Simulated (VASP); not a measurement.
# A VASP study of Ag2IBr (r2SCAN + rVV10): structure first, properties next

What structure does Ag2IBr take at this level, and what are its properties? The steps: rough relaxation of the start cell, relaxing cell and atoms (r2SCAN + rVV10), density, ELF and potential (r2SCAN + rVV10) and band structure (r2SCAN + rVV10). The cell is invented: it takes the structure of COD entry 9008829, AgI (space group 216 there), with some of its atoms replaced by other elements, volume scaled by an estimate. It may not be a known or stable phase. The atoms of the start are displaced at random from the sites of a R3m cell.

Program: VASP 6.6.1. Level of theory: r2SCAN with rVV10; plane waves and PAW (I, Ag, Br); invented cell. Results are calculated unless marked as measured.

This is a report of a sequence of runs, with most program output left out.

## (1) Starting point

Before any relaxation, the start is as follows. The structure is triclinic, space group P1 (No. 1). The conventional cell has a = 4.411 Å, b = 4.411 Å, c = 7.640 Å, α = 73.22°, β = 73.22°, γ = 60.00°. Nearest to I lie 4 Ag at 2.66 to 2.72 Å. Nearest to Ag lie 3 Br at 2.69 to 2.70 Å and 1 I at 2.72 Å. Ag has 3 I at 2.66 to 2.72 Å and 1 Br at 2.72 Å nearest. Nearest to Br lie 4 Ag at 2.69 to 2.72 Å. It derives from AgI. it takes the structure of COD entry 9008829, AgI (space group 216 there), with some of its atoms replaced by other elements, volume scaled by an estimate. Farther neighbours and most contacts between anions are not listed.

As a file:

```xyz
4
Lattice="2.2053 1.2733 7.2026 -2.2053 1.2733 7.2026 0.0000 -2.5465 7.2026" Properties=species:S:1:pos:R:3 pbc="T T T"
I     0.0284   -0.0007   13.5295
Ag    0.0021    0.0068   10.8071
Ag   -0.0072    0.0020   -0.0042
Br    0.0082    0.0094    2.7192
```

## (2) Rough relaxation of the start cell

The start is only an estimate, so a cheap relaxation brings it near a minimum before any careful run. r2SCAN adds the kinetic-energy density, costs more than a GGA and is run with LASPH. LUSE_VDW switches on a nonlocal correlation term for dispersion.

File INCAR:

```
SYSTEM = Ag2IBr
PREC = Normal
ENCUT = 400
EDIFF = 1E-05
NELM = 60
ISMEAR = -1
SIGMA = 0.05
LREAL = .FALSE.
ALGO = Normal
METAGGA = R2SCAN
LUSE_VDW = .TRUE.
IVDW_NL = 2
BPARAM = 11.95
CPARAM = 0.0093
LASPH = .TRUE.
NBANDS = 24
LORBIT = 11
LWAVE = .FALSE.
LCHARG = .FALSE.
KPAR = 2
IBRION = 2
NSW = 40
ISIF = 3
EDIFFG = -0.04
```

File POSCAR:

```
Ag2IBr
1.0
    2.2053400000      1.2732540000      7.2026100000
   -2.2053400000      1.2732540000      7.2026100000
    0.0000000000     -2.5465070000      7.2026100000
I Ag Br
1 2 1
Direct
    0.6324780000      0.6196030000      0.6263350000
    0.5015130000      0.5005760000      0.4983550000
   -0.0015800000      0.0017050000     -0.0007140000
    0.1289300000      0.1252270000      0.1233770000
```

File KPOINTS:

```
Automatic mesh
0
Gamma
4 4 4
0 0 0
```

The projector-augmented-wave data sets are I, Ag and Br (PBE family, release 64).

The run is started by

```sh
$ mpirun -np 2 vasp_std
```

Wall time 16 min (2 MPI ranks of Intel Xeon 6975P-C (Granite Rapids), shared host); peak memory 1.1 GiB.

The gap is read on the k-mesh alone, so it is an upper bound where the band edges lie off the mesh. This relaxation is a rough one on cheap settings, only to bring the start near its minimum. The PAW data sets were made with PBE, which is usual practice but a small mismatch for other functionals.

Relaxation path:

```csv
step,energy less that of the first step (eV),largest force (eV/Å),pressure (GPa),volume (Å³)
1,0.0000,0.4372,2.46,121.35
2,-0.0676,0.1938,-0.29,129.72
3,-0.0678,0.2050,-0.09,129.17
4,-0.0678,0.2011,-0.16,129.33
5,-0.0718,0.1693,-0.11,129.10
6,-0.0795,0.1275,0.04,128.40
7,-0.0724,0.3223,0.38,126.99
8,-0.0808,0.1543,0.08,128.02
9,-0.0843,0.1050,0.05,128.12
10,-0.0855,0.0804,-0.01,128.24
11,-0.0862,0.0437,-0.02,128.23
12,-0.0865,0.0091,-0.03,128.23
```

```csv
cell as run,before,after,change
a (Å),7.640,7.739,+1.3 %
b (Å),7.640,7.734,+1.2 %
c (Å),7.640,7.737,+1.3 %
α (°),33.56,33.93,+1.1 %
β (°),33.56,33.82,+0.8 %
γ (°),33.56,33.88,+1.0 %
volume (Å³/atom),30.34,32.06,+5.7 %
```

The atoms that moved most (Å, as changes of fractional coordinates times the final cell):

```csv
atom,dx,dy,dz,length
Ag3,0.015,-0.002,0.102,0.104
Ag2,-0.001,0.002,-0.098,0.098
I1,-0.016,0.002,-0.038,0.041
Br4,0.003,-0.002,0.033,0.034
```

The relaxed structure:

```
I Ag Br
1.0
     2.25828    1.29697    7.28745
    -2.24973    1.30434    7.28365
     0.01065   -2.60360    7.28594
I Ag Br
1 2 1
Direct
  0.62743 0.62174 0.62404
  0.49694 0.49659 0.49347
  0.00618 0.00280 0.00448
  0.13079 0.12597 0.12536
```

Numbers from this step:

- electrons: 36
- bands: 24
- irreducible k-points: 36
- symmetry operations: 1
- free energy (TOTEN): -80.6483 eV
- Fermi energy: 2.908 eV
- pressure: -0.03394 GPa
- metallic: no
- valence top at k: 0, 0, 0
- conduction bottom at k: 0, 0, 0
- least direct gap at k: 0, 0, 0
- SCF cycles over all ionic steps: 78
- gap on the k-mesh: 1.361 eV
- least direct gap on the k-mesh: 1.361 eV

It ends with a largest force of 0.009 eV/Å and a pressure of -0.03 GPa.

## (3) Relaxing cell and atoms (r2SCAN + rVV10)

Properties are meant for the cell that this level of theory prefers, so cell and atoms are relaxed first (ISIF = 3) until forces and stress are small; EDIFFG sets the threshold.

INCAR: that of step 2 with these lines changed.

```diff
@@ -1,6 +1,6 @@
 SYSTEM = Ag2IBr
-PREC = Normal
+PREC = Accurate
 ENCUT = 400
-EDIFF = 1E-05
-NELM = 60
+EDIFF = 1E-06
+NELM = 100
 ISMEAR = -1
@@ -21,4 +21,4 @@
 IBRION = 2
-NSW = 40
+NSW = 60
 ISIF = 3
-EDIFFG = -0.04
+EDIFFG = -0.01
```

File POSCAR:

```
Ag2IBr
1.0
    2.2582845976      1.2969698912      7.2874507040
   -2.2497318091      1.3043363486      7.2836470338
    0.0106454564     -2.6036041561      7.2859439082
I Ag Br
1 2 1
Direct
    0.6274258441      0.6217448696      0.6240437516
    0.4969449635      0.4965933403      0.4934671339
    0.0061817530      0.0027978114      0.0044848231
    0.1307884395      0.1259749787      0.1253572914
```

File KPOINTS:

```
Automatic mesh
0
Gamma
7 7 7
0 0 0
```

The run is started by

```sh
$ mpirun -np 2 vasp_std
```

Wall time 20 min (2 MPI ranks); peak memory 2.1 GiB.

Little changed from the start: no atom moved by 0.005 Å and no cell edge by 0.1 %.

This step gave:

| Item | Value |
| --- | --- |
| irreducible k-points | 172 |
| free energy (TOTEN) | -80.6685 eV |
| Fermi energy | 2.924 eV |
| pressure | -0.03539 GPa |
| SCF cycles over all ionic steps | 19 |
| gap on the k-mesh | 1.364 eV |
| least direct gap on the k-mesh | 1.364 eV |

It ends with a largest force of 0.009 eV/Å and a pressure of -0.04 GPa.

## (4) Density, ELF and potential (r2SCAN + rVV10)

The relaxed cell gets a fresh self-consistent run, on a basis set for its own volume, to fix the density and to check the remaining stress.

INCAR: that of step 3 with these lines changed.

```diff
@@ -18,7 +18,5 @@
 LWAVE = .FALSE.
-LCHARG = .FALSE.
-KPAR = 2
-IBRION = 2
-NSW = 60
-ISIF = 3
-EDIFFG = -0.01
+LCHARG = .TRUE.
+ISIF = 2
+LELF = .TRUE.
+LVHAR = .TRUE.
```

File POSCAR:

```
Ag2IBr
1.0
    2.2574408138      1.2975045716      7.2887271978
   -2.2498055796      1.3042558178      7.2853162422
    0.0096532815     -2.6031272173      7.2872504607
I Ag Br
1 2 1
Direct
    0.6274979759      0.6216977531      0.6240983326
    0.4970084122      0.4965328676      0.4934692874
    0.0061125640      0.0028380191      0.0044290006
    0.1307220480      0.1260423602      0.1253563795
```

KPOINTS is that of step 3.

The run is started by

```sh
$ mpirun -np 2 vasp_std
```

Elapsed: 13 min, on 2 MPI ranks; peak memory 1.3 GiB; 27 min of CPU time.

Numbers from this step:

```
SCF cycles                     : 15
pressure                       : 7.26e-4 GPa
gap on the k-mesh              : 1.365 eV
least direct gap on the k-mesh : 1.365 eV
```

Valence electrons inside each PAW sphere by angular momentum. Sphere charges, by row:

```csv
atom,s (e),p (e),d (e),tot (e)
I1,1.497,2.806,0.036,4.339
Ag2,0.258,0.184,9.34,9.783
Ag3,0.297,0.222,9.317,9.836
Br4,1.6,3.248,0.029,4.877
```

Electrostatic potential energy in the ac plane at fractional y = 0.003, with atoms of Ag within 0.2 Å of it. With pseudopotentials it is smooth inside the atoms' cores, unlike the true potential.

Ten even steps from '_' (-55 eV) to '@' (5 eV), each cell a mean:
```
______==%%@@@@%%%%%%@@@@@@@@@@@@@@@@@@@@**..
::____..**@@@@@@@@@@@@@@@@@@@@@@@@@@@@@@@@**
##--....==%%@@@@@@@@@@@@@@@@@@@@@@@@@@@@@@@@
@@%%**==++##@@@@@@@@@@@@@@@@@@@@@@@@@@@@@@@@
@@@@@@%%##%%@@@@@@@@@@@@@@@@@@@@@@@@@@@@@@@@
@@@@@@@@@@@@@@@@@@@@@@@@@@@@@@@@@@@@@@@@@@@@
@@@@@@@@@@@@@@@@@@@@@@@@@@@@@@@@@@@@@@@@@@@@
@@@@@@@@@@@@@@@@@@@@@@@@@@@@@@@@@@@@@@@@@@@@
@@@@@@@@@@@@@@@@@@@@@@@@@@@@@@@@@@@@@@@@@@@@
@@@@@@@@@@@@@@@@@@@@@@@@@@@@@@@@@@@@@@@@@@@@
@@@@@@@@@@@@@@@@@@@@@@@@@@@@@@@@@@@@@@@@@@@@
@@@@@@@@@@@@@@@@@@@@@@@@@@@@@@@@@@@@@@@@@@@@
%%%%@@@@@@@@@@@@@@@@@@@@@@@@@@@@@@@@@@@@@@%%
##++##%%@@@@@@@@@@@@@@@@@@@@@@@@@@@@@@@@@@%%
##--::==%%@@@@@@@@@@@@@@@@@@@@@@@@@@@@@@@@@@
%%==____--##@@@@@@@@@@@@@@@@@@@@@@%%%%%%@@@@
@@##--____::##@@@@@@@@@@@@@@@@@@@@##++++##@@
%%%%##::____--%%@@@@@@@@@@@@@@@@@@##==::--++
==%%%%##--__..++%%@@@@@@@@@@@@@@@@%%++..__..
__--##@@##==::==##@@@@@@@@@@@@@@@@@@##--____
____==%%@@%%##**##@@@@@@@@@@@@@@@@@@@@**::__
```
Columns run along a (7.7 Å; values clipped at the 3rd and 97th percentile), rows up along c (7.7 Å). Atoms in or near the plane, at fractional coordinates: Ag at (0.01, 0.00).

ELF in the ac plane at fractional y = 0.003, with atoms of Ag within 0.2 Å of it. It is the smooth field of the valence electrons, not physical close to the nuclei.

Values, 11 rows by 16 columns, each cell a mean:
```
0.06 0.02 0.15 0.19 0.39 0.68 0.77 0.70 0.43 0.11 0.02 0.01 0.02 0.08 0.20 0.20
0.21 0.18 0.16 0.25 0.17 0.17 0.36 0.48 0.38 0.16 0.05 0.02 0.01 0.02 0.06 0.14
0.07 0.13 0.18 0.21 0.19 0.13 0.07 0.08 0.11 0.08 0.05 0.04 0.03 0.02 0.01 0.03
0.01 0.04 0.10 0.16 0.19 0.18 0.14 0.06 0.02 0.02 0.02 0.03 0.04 0.04 0.02 0.01
0.04 0.01 0.04 0.16 0.35 0.46 0.45 0.33 0.15 0.03 0.01 0.03 0.08 0.14 0.16 0.11
0.41 0.19 0.04 0.04 0.21 0.49 0.64 0.63 0.49 0.22 0.06 0.03 0.10 0.34 0.53 0.55
0.81 0.73 0.46 0.15 0.04 0.17 0.45 0.63 0.63 0.43 0.19 0.09 0.07 0.22 0.60 0.78
0.85 0.86 0.85 0.70 0.33 0.07 0.08 0.29 0.46 0.43 0.25 0.15 0.15 0.13 0.26 0.66
0.61 0.85 0.82 0.84 0.81 0.50 0.13 0.04 0.11 0.20 0.19 0.15 0.22 0.25 0.21 0.22
0.19 0.44 0.80 0.83 0.85 0.84 0.61 0.18 0.03 0.03 0.06 0.10 0.18 0.21 0.08 0.12
0.03 0.14 0.29 0.65 0.84 0.86 0.82 0.57 0.18 0.02 0.01 0.03 0.10 0.21 0.16 0.01
```
Columns run along a (7.7 Å), rows up along c (7.7 Å). Atoms in or near the plane, at fractional coordinates: Ag at (0.01, 0.00).

Valence density in the ac plane at fractional y = 0.003, with atoms of Ag within 0.2 Å of it. It is the smooth field of the valence electrons, not physical close to the nuclei.

Values in e/Å³, 11 rows by 16 columns, each cell a mean:
```
4.6 5.0 2.0 0.4 0.2 0.3 0.4 0.2 0.1 0.0 0.0 0.0 0.0 0.0 0.3 1.5
0.6 1.7 2.0 0.9 0.2 0.1 0.1 0.1 0.1 0.0 0.0 0.0 0.0 0.0 0.0 0.1
0.0 0.1 0.3 0.4 0.3 0.1 0.0 0.0 0.0 0.0 0.0 0.0 0.0 0.0 0.0 0.0
0.0 0.0 0.1 0.1 0.2 0.1 0.1 0.0 0.0 0.0 0.0 0.0 0.0 0.0 0.0 0.0
0.0 0.0 0.0 0.0 0.1 0.1 0.1 0.1 0.0 0.0 0.0 0.0 0.0 0.0 0.0 0.0
0.1 0.1 0.0 0.0 0.0 0.1 0.1 0.2 0.1 0.1 0.0 0.0 0.0 0.1 0.1 0.2
0.5 0.4 0.2 0.1 0.0 0.0 0.1 0.1 0.2 0.1 0.1 0.1 0.0 0.1 0.2 0.4
0.8 1.0 0.8 0.4 0.1 0.0 0.0 0.1 0.1 0.1 0.1 0.2 0.2 0.1 0.1 0.3
0.4 0.9 1.1 1.1 0.7 0.2 0.0 0.0 0.0 0.1 0.1 0.2 0.4 0.8 0.6 0.3
0.9 0.4 0.8 1.1 1.2 0.7 0.2 0.1 0.0 0.0 0.0 0.1 0.3 1.4 3.2 2.8
5.4 2.0 0.4 0.5 0.8 0.9 0.5 0.2 0.0 0.0 0.0 0.0 0.1 0.4 2.3 5.7
```
Columns run along a (7.7 Å), rows up along c (7.7 Å). Atoms in or near the plane, at fractional coordinates: Ag at (0.01, 0.00).

In this run the pressure is 0.00 GPa, small enough to go on.

## (5) Band structure (r2SCAN + rVV10)

The mesh alone shows little of the dispersion and can miss band extrema, so KPOINTS_OPT adds a path through the symmetry points after the self-consistent cycle.

INCAR: that of step 4 with these lines changed.

```diff
@@ -15,8 +15,6 @@
 LASPH = .TRUE.
-NBANDS = 24
+NBANDS = 32
 LORBIT = 11
 LWAVE = .FALSE.
-LCHARG = .TRUE.
-ISIF = 2
-LELF = .TRUE.
-LVHAR = .TRUE.
+LCHARG = .FALSE.
+KPAR = 2
```

POSCAR is that of step 4.

KPOINTS is that of step 4.

File KPOINTS_OPT:

```
Line mode
16
Line-mode
Reciprocal
  0.00000000   0.00000000  -0.50000000 X
  0.00000000   0.00000000   0.00000000 GAMMA

  0.00000000   0.00000000   0.00000000 GAMMA
  0.50000000   0.50000000   0.50000000 Y

  0.50000000   0.50000000   0.00000000 L
  0.00000000   0.00000000   0.00000000 GAMMA

  0.00000000   0.00000000   0.00000000 GAMMA
  0.00000000  -0.50000000   0.00000000 Z

  0.00000000  -0.50000000  -0.50000000 N
  0.00000000   0.00000000   0.00000000 GAMMA

  0.00000000   0.00000000   0.00000000 GAMMA
  0.50000000   0.00000000   0.50000000 M

  0.50000000   0.00000000   0.00000000 R
  0.00000000   0.00000000   0.00000000 GAMMA
```

The run is started by

```sh
$ mpirun -np 2 vasp_std
```

Wall time 21 min (2 MPI ranks); peak memory 2.2 GiB; 42 min of CPU time.

Within 0.02 Å the cell has space group Cm; at a tight tolerance a small distortion makes it P1. Spin-orbit coupling is off here; with elements this heavy it splits and shifts levels by tenths of an eV or more.

This step gave:

| Property | Result |
| --- | --- |
| SCF cycles | 13 |
| bands | 32 |
| pressure | -0.05614 GPa |
| least gap on mesh and path | 1.363 eV |
| least direct gap on mesh and path | 1.363 eV |

The electronic bands at the labelled points (eV, zero at the valence-band top; v1 is the highest filled band, c1 the lowest empty one):

```csv
point,v4,v3,v2,v1,c1,c2,c3,c4
X,-1.61,-1.54,-1.39,-1.02,4.27,4.42,5.27,5.83
0.47 of the way,-1.42,-1.24,-0.61,-0.57,3.03,4.62,5.60,6.04
Γ,-0.87,-0.16,0.00,0.00,1.36,3.41,6.71,6.74
0.47 of the way,-0.80,-0.67,-0.06,-0.06,1.90,3.37,6.33,6.83
Y,-0.72,-0.71,-0.16,-0.15,2.64,3.16,5.76,6.84
jump to L,-1.86,-1.83,-0.76,-0.74,3.24,4.08,4.63,6.91
0.47 of the way,-1.53,-1.39,-0.49,-0.42,2.86,4.44,5.39,6.38
Γ,-0.87,-0.16,0.00,0.00,1.36,3.41,6.71,6.74
0.47 of the way,-1.22,-1.16,-0.51,-0.46,2.76,4.53,5.73,6.09
Z,-1.61,-1.55,-1.40,-1.02,4.28,4.44,5.27,5.82
jump to N,-1.86,-1.83,-0.75,-0.75,3.23,4.07,4.64,6.92
0.47 of the way,-1.52,-1.40,-0.48,-0.42,2.86,4.43,5.40,6.38
Γ,-0.87,-0.16,0.00,0.00,1.36,3.41,6.71,6.74
0.53 of the way,-1.53,-1.39,-0.49,-0.41,2.87,4.45,5.37,6.37
M,-1.86,-1.83,-0.76,-0.74,3.25,4.08,4.63,6.91
jump to R,-1.61,-1.54,-1.39,-1.03,4.26,4.41,5.27,5.84
0.47 of the way,-1.42,-1.24,-0.61,-0.57,3.02,4.61,5.60,6.04
Γ,-0.87,-0.16,0.00,0.00,1.36,3.41,6.71,6.74
```

Of the projections kept (I, Ag, Br), the largest for each band there; the rest of the weight can lie on other orbitals:

```csv
point,v4,v3,v2,v1,c1,c2,c3,c4
X,Ag 0.72,Ag 0.66,Ag 0.68,Ag 0.55,Ag 0.65,Ag 0.61,Ag 0.53,Ag 0.55
Γ,Ag 0.58,Ag 0.52,Ag 0.49,Ag 0.49,Ag 0.69,Ag 0.69,Ag 0.63,Ag 0.63
Y,Ag 0.59,Ag 0.59,I 0.51,I 0.51,Ag 0.62,Ag 0.55,Ag 0.51,Ag 0.50
L,Ag 0.68,Ag 0.65,Ag 0.54,Ag 0.53,Ag 0.72,Ag 0.68,Ag 0.71,Br 0.46
Γ,Ag 0.58,Ag 0.52,Ag 0.49,Ag 0.49,Ag 0.69,Ag 0.69,Ag 0.63,Ag 0.63
Z,Ag 0.72,Ag 0.66,Ag 0.68,Ag 0.55,Ag 0.64,Ag 0.61,Ag 0.54,Ag 0.55
```

The path finds the gap of the mesh within 0.02 eV, so the mesh comes close to both band edges.

## (6) Outcome

```
relaxed volume                                                           : 32.06 Å³/atom
relaxed conventional cell a, b, c                                        : 7.817, 4.502, 7.736 Å; angles 90.0, 109.6, 90.0°
space group after relaxing, within 0.02 Å (lengths above averaged to it) : Cm (No. 8)
band gap                                                                 : 1.36 eV, direct
```

What this shows: With r2SCAN + rVV10, Ag2IBr relaxes to 32.06 Å³/atom in space group Cm and has a direct gap of 1.36 eV. Band structure (r2SCAN + rVV10): On this path the gap is direct, 1.36 eV, with the valence top at Γ and the conduction bottom at Γ. Spin-orbit coupling is left out, and with elements this heavy it would split and shift bands near the edges, and it can change the kind of a small gap. No search among competing phases was made. All values are for a static lattice at zero temperature.

[Lines on the potential files, build, host, timing and source positions are cut from VASP's logs without a mark.]

[Logs are printed without paths, hosts, clocks, repeated set-up lines and the standing remarks that a program may print on its own settings, such as how far it seeks lower states.]

[Hosts, paths, dates, database ids (printed as entryN), source tags and the programs' standing remarks are cut or masked in the printed files.]

[A measured line is paired with the nearest computed mode of its activity, which favours agreement.]

[In band tables of VASP the shares of atoms and orbitals are scaled to a sum of 1 inside the atoms' spheres.]
